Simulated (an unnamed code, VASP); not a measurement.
## One calculation of HfTe3, two programs

The input INCAR:

```
SYSTEM = HfTe3
PREC = Accurate
ENCUT = 520
EDIFF = 1E-6
ISMEAR = 0
SIGMA = 0.1
LREAL = .False.
LASPH = .True.
NELM = 100
ALGO = Fast
ISIF = 2
LWAVE = .False.
LCHARG = .True.
GGA = PE
LELF = .True.
LVHAR = .True.
NBANDS = 38
```

KPOINTS

```
regular mesh
0
Gamma
  4 4 2
  0 0 0
```

The input POSCAR:

```
HfTe3
1.0
    5.9467529013      0.0000000000      0.0000000000
    0.0000000000      3.9845076400      0.0000000000
   -1.4191061618      0.0000000000     10.3215976406
Hf Te
2 6
Direct
    0.2872549200      0.7500000000      0.1590253700
    0.7127450800      0.2500000000      0.8409746300
    0.4386488800      0.7500000000      0.6799736000
    0.5613511200      0.2500000000      0.3200264000
    0.7626237900      0.7500000000      0.0495296300
    0.2373762100      0.2500000000      0.9504703700
    0.9023559000      0.7500000000      0.6733292700
    0.0976441000      0.2500000000      0.3266707300
```

Input for the unnamed code:

```yaml
crystal:
  lattice:
    - [5.9467529013, 0.0, 0.0]
    - [0.0, 3.98450764, 0.0]
    - [-1.4191061618, 0.0, 10.3215976406]
  atoms:
    - { symbol: Hf, position: [0.28725492, 0.75, 0.15902537] }
    - { symbol: Hf, position: [0.71274508, 0.25, 0.84097463] }
    - { symbol: Te, position: [0.43864888, 0.75, 0.6799736] }
    - { symbol: Te, position: [0.56135112, 0.25, 0.3200264] }
    - { symbol: Te, position: [0.76262379, 0.75, 0.04952963] }
    - { symbol: Te, position: [0.23737621, 0.25, 0.95047037] }
    - { symbol: Te, position: [0.9023559, 0.75, 0.67332927] }
    - { symbol: Te, position: [0.0976441, 0.25, 0.32667073] }
basis:
  ecutwfc: 420
kpoints:
  mp_grid: { grid: [4, 4, 2] }
hamiltonian:
  xc: pbe
scf:
  occupations: { method: gaussian, width: 0.1 }
  lower_state_search: "off"
output:
  forces: true
  stress: true
  eigenvalues: true
```

Alike in both runs: task single point; functional PBE; k mesh 4 × 4 × 2; occupations gaussian, width 0.1 eV; no spin polarisation.

```csv
,VASP,unnamed code
version,VASP 6.6.1,unnamed code
potentials or method,"VASP PAW PBE potentials, release 64 (Hf_pv, Te)","scalar-relativistic, plane waves, PAW"
plane-wave cutoff (eV),520,420
valence electrons in the cell,56,148
```

```tsv
	VASP	unnamed code	unnamed code less VASP
gap on the k mesh at the Fermi level (eV)	none	none	-
pressure (GPa)	0.7	0.8	+0.15
largest component of the traceless stress (GPa)	1.57	1.52	-0.056
rms of the force components (eV/Å)	0.293	0.293	+0.0002
```

Atom by atom the forces differ by 0.008 eV/Å (rms over components). A gap of «none» marks a metal or a gap that the smearing closes. The functional is the same, so the differences come from potentials, cutoffs and numerics. The two sets of potentials don't hold the same shells in valence.

Caveats: the k mesh is coarse (spacing up to 0.39 Å⁻¹), so the values aren't converged; this functional lacks dispersion, which binds the layers, so the pressure and a relaxed spacing across them are unreliable. Spin-orbit coupling is left out, which matters for the levels of Hf, Te.

Time and hardware:

- unnamed code: 2.6 s of wall time on 4 threads (processor not recorded), started by `dft run input.yaml --threads 4 --pin off --max-ram 8192MiB --backend cpu --events-out ev --progress --plain --runs-dir out`.

Each run was timed once on a shared host, so it is rough. A time includes anything else that the run computed. The unnamed code was a development build. These times show the scale of the cost.
